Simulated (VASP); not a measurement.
# V3Mo (Fm-3m) in VASP: further runs, part 2 of 2

VASP 6.6.1. The steps go on from the part before.

### 3 Single point, PBEsol+D4, collinear spin, ferromagnetic start

INCAR reads:

```
PREC = Accurate
ENCUT = 520
EDIFF = 1E-7
ISMEAR = 1
SIGMA = 0.15
LREAL = False
LASPH = True
NELM = 150
ALGO = Normal
ISIF = 2
LWAVE = False
LCHARG = False
ISPIN = 2
MAGMOM = 0.26 0.26 0.55 0.04
LORBIT = 11
NUPDOWN = 1.3
LMAXMIX = 4
GGA = PS
IVDW = 13
NBANDS = 38
```

KPOINTS reads:

```
regular mesh
0
Gamma
  8 8 8
```

POSCAR reads:

```
V3Mo
1.0
    4.2767050000      0.0000000000      0.0000000000
    2.1383525000      3.7037351745      0.0000000000
    2.1383525000      1.2345783915      3.4919150101
V Mo
3 1
Direct
    0.2500000000      0.2500000000      0.2500000000
    0.7500000000      0.7500000000      0.7500000000
    0.5000000000      0.5000000000      0.5000000000
    0.0000000000      0.0000000000      0.0000000000
```

Potentials or basis: VASP PAW PBE potentials, release 64 (V_sv, Mo_sv).

On the command line:

```bash
cat potpaw_PBE.64/V_sv/POTCAR potpaw_PBE.64/Mo_sv/POTCAR > POTCAR
mpirun -np 1 vasp_std > vasp.out
```

OUTCAR:

```text
PREC = Accurate
   ENCUT = 520
   EDIFF = 1E-7
   ISMEAR = 1
   LREAL = False
   LASPH = True
   NELM = 150
   ISIF = 2
   ISPIN = 2
   LORBIT = 11
   NUPDOWN = 1.3
   GGA = PS
   IVDW = 13

 ion  position               nearest neighbor table
   1  0.250  0.250  0.250-   4 2.62   3 2.62   3 2.62   4 2.62   4 2.62   3 2.62   3 2.62   4 2.62

   2  0.750  0.750  0.750-   3 2.62   4 2.62   3 2.62   4 2.62   3 2.62   4 2.62   4 2.62   3 2.62

   3  0.500  0.500  0.500-   1 2.62   2 2.62   1 2.62   2 2.62   1 2.62   2 2.62   2 2.62   1 2.62
                             4 3.02   4 3.02   4 3.02   4 3.02   4 3.02   4 3.02
   4  0.000  0.000  0.000-   2 2.62   1 2.62   1 2.62   2 2.62   2 2.62   1 2.62   1 2.62   2 2.62
                             3 3.02   3 3.02   3 3.02   3 3.02   3 3.02   3 3.02

  LATTYP: Found a face centered cubic cell.
 ALAT       =     6.0481742133

  Lattice vectors:

 A1 = (   4.2767050000,   0.0000000000,   0.0000000000)
 A2 = (   2.1383525000,   3.7037351745,   0.0000000000)
 A3 = (   2.1383525000,   1.2345783915,   3.4919150101)

Analysis of symmetry for initial positions (statically):
=====================================================================
 Subroutine PRICEL returns:
 Original cell was already a primitive cell.

 Routine SETGRP: Setting up the symmetry group for a
 face centered cubic supercell.

 Subroutine GETGRP returns: Found 48 space group operations
 (whereof 48 operations were pure point group operations)
 out of a pool of 48 trial point group operations.

The static configuration has the point symmetry O_h .

Analysis of symmetry for dynamics (positions and initial velocities):
=====================================================================
 Subroutine PRICEL returns:
 Original cell was already a primitive cell.

 Routine SETGRP: Setting up the symmetry group for a
 face centered cubic supercell.

 Subroutine GETGRP returns: Found 48 space group operations
 (whereof 48 operations were pure point group operations)
 out of a pool of 48 trial point group operations.
[... 168 lines left out ...]

 val. band max:       10.5617443973   @ k =   0.3750   0.2500   0.0000
 cond. band min:      10.3300693542   @ k =  -0.2500   0.5000   0.2500
 fundamental gap:     -0.2316750430
 Fermi energy:        10.5632873539

 spin component 1

 k-point     1 :       0.0000    0.0000    0.0000
  band No.  band energies     occupation
      1     -53.2735      1.00000
      2     -53.0488      1.00000
      3     -53.0287      1.00000
      4     -49.6450      1.00000
      5     -27.3078      1.00000
      6     -27.3078      1.00000
[... 973 lines left out ...]
     37      13.8510      0.00000
     38      13.9417      0.00000

 [... further k-points ...]

 spin component 2

 k-point     1 :       0.0000    0.0000    0.0000
  band No.  band energies     occupation
      1     -52.9388      1.00000
      2     -52.8301      1.00000
      3     -52.6694      1.00000
      4     -49.6215      1.00000
      5     -26.9499      1.00000
      6     -26.9499      1.00000
[... 973 lines left out ...]
     37      14.0909      0.00000
     38      14.1393      0.00000

 [... further k-points ...]

------------------------ aborting loop because EDIFF is reached ----------------------------------------

  DFT-D4 for vdW energy calculation

  Edisp (eV):   -0.92052

  FORCE on cell =-STRESS in cart. coord.  units (eV):
  Direction    XX          YY          ZZ          XY          YZ          ZX
  --------------------------------------------------------------------------------------
  -------------------------------------------------------------------------------------
  Total      -2.26834    -2.26834    -2.26834    -0.00000    -0.00000    -0.00000
  in kB     -65.70620   -65.70620   -65.70620    -0.00000    -0.00000    -0.00000
  external pressure =      -65.71 kB  Pullay stress =        0.00 kB

 VOLUME and BASIS-vectors are now :
 -----------------------------------------------------------------------------
  energy-cutoff  :      520.00
  volume of cell :       55.31
      direct lattice vectors                 reciprocal lattice vectors
     4.276705000  0.000000000  0.000000000     0.233824872 -0.134998853 -0.095458604
     2.138352500  3.703735174  0.000000000     0.000000000  0.269997706 -0.095458604
     2.138352500  1.234578391  3.491915010     0.000000000  0.000000000  0.286375813

 POSITION                                       TOTAL-FORCE (eV/Angst)
 -----------------------------------------------------------------------------------
      2.13835      1.23458      0.87298         0.000000      0.000000     -0.000000
      6.41506      3.70374      2.61894        -0.000000     -0.000000      0.000000
      4.27670      2.46916      1.74596        -0.000000     -0.000000     -0.000000
      0.00000      0.00000      0.00000        -0.000000     -0.000000     -0.000000
 -----------------------------------------------------------------------------------
    total drift:                                0.000000      0.000000     -0.000000

  FREE ENERGIE OF THE ION-ELECTRON SYSTEM (eV)
  ---------------------------------------------------
  free  energy   TOTEN  =       -41.7744054234 eV

  energy  without entropy=      -41.7719905838  energy(sigma->0) =      -41.77360048

 total charge

# of ion       s       p       d       tot
------------------------------------------
    1        2.344   6.234   3.106  11.684
    2        2.344   6.234   3.106  11.684
    3        2.331   6.228   3.070  11.629
    4        2.409   6.182   4.038  12.630
--------------------------------------------------
tot          9.428  24.878  13.321  47.626

 magnetization (x)

# of ion       s       p       d       tot
------------------------------------------
    1        0.004   0.021   0.226   0.251
    2        0.004   0.021   0.226   0.251
    3        0.010   0.027   0.492   0.529
    4       -0.002   0.017   0.025   0.040
--------------------------------------------------
tot          0.016   0.087   0.969   1.072
```

OSZICAR:

```text
N       E                     dE             d eps       ncg     rms          rms(c)
DAV:   1     0.743614959723E+03    0.74361E+03   -0.29922E+04  4416   0.158E+03
DAV:   2    -0.126776348921E+02   -0.75629E+03   -0.73391E+03  4528   0.536E+02
DAV:   3    -0.460250167377E+02   -0.33347E+02   -0.31847E+02  5294   0.125E+02
DAV:   4    -0.466716617086E+02   -0.64664E+00   -0.64279E+00  4980   0.169E+01
DAV:   5    -0.466790826896E+02   -0.74210E-02   -0.74173E-02  4850   0.201E+00    0.372E+01
DAV:   6    -0.440894495159E+02    0.25896E+01   -0.40264E+01  5336   0.486E+01    0.153E+01
DAV:   7    -0.417801609408E+02    0.23093E+01   -0.15416E+01  5450   0.269E+01    0.979E+00
DAV:   8    -0.411045273456E+02    0.67563E+00   -0.38545E+00  5448   0.145E+01    0.618E+00
DAV:   9    -0.408813307350E+02    0.22320E+00   -0.11084E+00  5608   0.737E+00    0.202E+00
DAV:  10    -0.408585986839E+02    0.22732E-01   -0.13499E-01  4870   0.259E+00    0.123E+00
DAV:  11    -0.408541370879E+02    0.44616E-02   -0.14614E-02  4900   0.111E+00    0.412E-01
DAV:  12    -0.408539143486E+02    0.22274E-03   -0.32758E-03  5108   0.378E-01    0.863E-02
DAV:  13    -0.408539049447E+02    0.94039E-05   -0.11903E-04  4690   0.795E-02    0.487E-02
DAV:  14    -0.408538909815E+02    0.13963E-04   -0.45979E-05  4894   0.447E-02    0.139E-02
DAV:  15    -0.408538895497E+02    0.14318E-05   -0.38604E-06  5454   0.159E-02    0.374E-03
DAV:  16    -0.408538894476E+02    0.10215E-06   -0.29498E-07  3846   0.383E-03    0.122E-03
DAV:  17    -0.408538894260E+02    0.21555E-07   -0.47326E-08  2378   0.163E-03
   1 F= -.41774405E+02 E0= -.41773600E+02  d E =-.241484E-02  mag=     1.3000
```

stdout:

```text
POSCAR found type information on POSCAR V Mo
 POSCAR found :  2 types and       4 ions
 scaLAPACK will be used
 -----------------------------------------------------------------------------
|                                                                             |
|                                                                             |
|     You enforced a specific xc type in the INCAR file but a different       |
|     I HOPE YOU KNOW WHAT YOU ARE DOING!                                     |
|                                                                             |
 -----------------------------------------------------------------------------

 LDA part: xc-table for (Slater+PW92), standard interpolation
 POSCAR, INCAR and KPOINTS ok, starting setup
 FFT: planning ... GRIDC
 FFT: planning ... GRID_SOFT
 FFT: planning ... GRID
 WAVECAR not read
 entering main loop
```

Run time: 58 s. Hardware: 1 thread of Intel Xeon 6975P-C (Granite Rapids), shared host; peak memory 0.26 GiB.

Results:

* Free energy: -41.7744 eV
* Pressure: -6.6 GPa
* Net moment: 1.30 μB per cell
* Site moments: V +0.25, +0.53 (each value once); Mo +0.04 μB
* Valence electrons inside the program's atomic spheres: V 11.68, 11.63 (each value once); Mo 12.63
* Dispersion energy per atom: -0.230 eV

Caveat: the cell stands under tension; the PAW data sets were made with another functional, which shifts forces and pressure a little; the total moment is fixed, so each spin has its own Fermi level.

### 4 Single point, PBEsol+D4, collinear spin, ferromagnetic start

INCAR reads:

```
SYSTEM = V3Mo
  ALGO = Normal
  EDIFF = 1E-7
  ENCUT = 520
  GGA = PS
  ISIF = 2
  ISMEAR = 1
  ISPIN = 2
  IVDW = 13
  LASPH = .True.
  LCHARG = .False.
  LMAXMIX = 4
  LORBIT = 11
  LREAL = .False.
  LWAVE = .False.
  MAGMOM = 0.58 0.58 1.04 0.09
  NBANDS = 38
  NELM = 150
  NUPDOWN = 2.7
  PREC = Accurate
  SIGMA = 0.15
```

KPOINTS reads:

```
k-points
0
Gamma
  8 8 8
  0 0 0
```

POSCAR is that of step 3.

On the command line:

```bash
cat potpaw_PBE.64/V_sv/POTCAR potpaw_PBE.64/Mo_sv/POTCAR > POTCAR
mpirun -np 1 vasp_std > vasp.out
```

Wall time 52 s (1 thread of Intel Xeon 6975P-C (Granite Rapids), shared host); peak memory 0.25 GiB.

The run converged. Its results:

```
Free energy                                           : -41.4381 eV
Pressure                                              : -3.7 GPa
Net moment                                            : 2.70 μB per cell
Site moments                                          : V +0.56, +1.00 (each value once); Mo +0.09 μB
Valence electrons inside the program's atomic spheres : V 11.68, 11.62 (each value once); Mo 12.64
Dispersion energy per atom                            : -0.230 eV
```

Caveat: the cell stands under tension; the PAW data sets were made with another functional, which shifts forces and pressure a little; the total moment is fixed, so each spin has its own Fermi level.

### 5 Single point, PBEsol+D4, collinear spin, ferromagnetic start

INCAR reads:

```
SYSTEM = V3Mo
ALGO     = Normal         ! electronic algorithm
EDIFF    = 1E-7           ! SCF threshold, eV
ENCUT    = 520            ! plane-wave cutoff, eV
GGA      = PS             ! functional
ISIF     = 2              ! what is computed and relaxed
ISMEAR   = 1              ! smearing method
ISPIN    = 2              ! spin polarisation
IVDW     = 13             ! dispersion correction
LASPH    = .TRUE.         ! aspherical terms in the spheres
LCHARG   = .TRUE.         ! write CHGCAR
LELF     = .TRUE.         ! ELF
LMAXMIX  = 4              ! l up to which the mixer works
LORBIT   = 11             ! projections on sites
LREAL    = .FALSE.        ! projectors in reciprocal space
LVHAR    = .TRUE.       
LWAVE    = .FALSE.        ! write WAVECAR
MAGMOM   = 0.94 0.94 1.4 0.15 ! initial moments
NBANDS   = 38             ! bands
NELM     = 150            ! most SCF steps
NUPDOWN  = 4.0            ! fixed moment
PREC     = Accurate       ! precision mode
SIGMA    = 0.15           ! smearing width, eV
```

KPOINTS reads:

```
k-points
0
G
  8 8 8
  0 0 0
```

POSCAR is that of step 4.

On the command line:

```bash
cat potpaw_PBE.64/V_sv/POTCAR potpaw_PBE.64/Mo_sv/POTCAR > POTCAR
mpirun -np 1 vasp_std > vasp.out
```

Run time: 54 s. Hardware: 1 thread of Intel Xeon 6975P-C (Granite Rapids), shared host; peak memory 0.25 GiB.

Results (log left out):

- Free energy: -40.7921 eV
- Pressure: 0.0 GPa
- Net moment: 4.00 μB per cell
- Site moments: V +0.90, +1.34 (each value once); Mo +0.15 μB
- Valence electrons inside the program's atomic spheres: V 11.68, 11.62 (each value once); Mo 12.65
- Dispersion energy per atom: -0.230 eV

Caveat: the PAW data sets were made with another functional, which shifts forces and pressure a little; the total moment is fixed, so each spin has its own Fermi level.

### 6 Single point, PBEsol+D4, collinear spin, ferromagnetic start

INCAR reads:

```
ALGO = Normal
EDIFF = 1E-6
ENCUT = 520
GGA = PS
ISIF = 2
ISMEAR = 1
ISPIN = 2
IVDW = 13
LASPH = T
LCHARG = F
LMAXMIX = 4
LORBIT = 11
LREAL = F
LWAVE = F
MAGMOM = 1.34 1.34 1.82 0.19
NBANDS = 38
NELM = 150
NUPDOWN = 5.4
PREC = Accurate
SIGMA = 0.15
```

KPOINTS reads:

```
k-points
0
Gamma
  8 8 8
```

POSCAR is that of step 5.

Potentials or basis: VASP PAW PBE potentials, release 64 (V_sv, Mo_sv).

On the command line:

```bash
cat potpaw_PBE.64/V_sv/POTCAR potpaw_PBE.64/Mo_sv/POTCAR > POTCAR
mpirun -np 1 vasp_std > vasp.out
```

Run time: 52 s. Hardware: 1 thread of Intel Xeon 6975P-C (Granite Rapids), shared host; peak memory 0.26 GiB.

It converged, with:

```
Free energy                                           : -39.9240 eV
Pressure                                              : 5.0 GPa
Net moment                                            : 5.40 μB per cell
Site moments                                          : V +1.28, +1.75 (each value once); Mo +0.19 μB
Valence electrons inside the program's atomic spheres : V 11.69, 11.63 (each value once); Mo 12.68
Dispersion energy per atom                            : -0.230 eV
```

Caveat: the cell stands under pressure; the PAW data sets were made with another functional, which shifts forces and pressure a little; the total moment is fixed, so each spin has its own Fermi level.

### 7 Overview

| spin | fixed moment (μB) | pressure (GPa) | moment (μB) |
| --- | --- | --- | --- |
| collinear, zero start | 0.0 | -7.7 | 0.00 |
| collinear, ferromagnetic start | 1.3 | -6.6 | 1.30 |
| collinear, ferromagnetic start | 2.7 | -3.7 | 2.70 |
| collinear, ferromagnetic start | 4.0 | 0.0 | 4.00 |
| collinear, ferromagnetic start | 5.4 | 5.0 | 5.40 |

Alike in all rows: task single point; level PBEsol+D4; potentials or basis VASP PAW PBE potentials, release 64 (V_sv, Mo_sv); cell as given; k mesh 8 × 8 × 8; cutoff (eV) 520; smearing methfessel-paxton 0.15 eV.

Caveats: the PAW data sets were made with another functional, which shifts forces and pressure a little; the total moment is fixed, so each spin has its own Fermi level; the cell stands under tension (at least some runs); the cell stands under pressure (at least some runs).

Total energies depend on the potentials used, so only differences within one code and one set of settings carry meaning.
